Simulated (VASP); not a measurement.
OsRu:

```xyz
2
Lattice="2.7270 0.0000 0.0000 -1.3635 2.3617 0.0000 0.0000 0.0000 4.3003" Properties=species:S:1:pos:R:3 pbc="T T T"
Ru    0.0000    1.5744    0.0000
Os    1.3635    0.7872    2.1502
```

The cell comes from a database or a generator and needn't be the stable form of this composition.

| Property | Result |
| --- | --- |
| Program | VASP 6.6.1 |
| Task | relaxation of cell and atoms |
| Functional | PBE |
| Potentials or basis | VASP PAW PBE potentials, release 64 (Ru_pv, Os) |
| Cutoff | 600 eV |
| k mesh | 9 × 9 × 4 |
| Occupations | gaussian, width 0.1 eV |
| Spin | no spin polarisation |

At the start: pressure 4.6 GPa; volume 13.85 Å³/atom.

**Question.** How do energy, volume and symmetry change on relaxing?

**Answer.** Over 6 steps the energy falls by 2.5 meV/atom and the volume is 14.02 Å³/atom (+1.3 %); space group P-6m2 (No. 187, to 0.05 Å).

The path:
| step | energy change (eV) | largest force (eV/Å) | pressure (GPa) | volume (Å³) |
| --- | --- | --- | --- | --- |
| 1 | 0.0000 | 0.0000 | 4.64 | 27.70 |
| 2 | 0.0561 | 0.0000 | -14.51 | 29.33 |
| 3 | -0.0050 | 0.0000 | -0.11 | 28.05 |
| 4 | -0.0050 | 0.0000 | -0.02 | 28.04 |
| 5 | -0.0050 | 0.0000 | 0.05 | 28.04 |
| 6 | -0.0051 | 0.0000 | 0.02 | 28.04 |

Final structure:
```
Ru Os
1.0
     2.74027    0.00000    0.00000
    -1.37013    2.37314    0.00000
     0.00000    0.00000    4.31220
Ru Os
1 1
Direct
  0.33333 0.66667 0.00000
  0.66667 0.33333 0.50000
```

Caveat: the k mesh is coarse (spacing up to 0.37 Å⁻¹), so the values aren't converged.

Run time: the PBE cell relaxation behind this (2 atoms in its input) took 49 s (wall time) on one MPI rank of AMD EPYC 9R45 (Zen 5). Command: `mpirun -np 1 vasp_std > vasp.out`. The host was shared, so the time is rough.
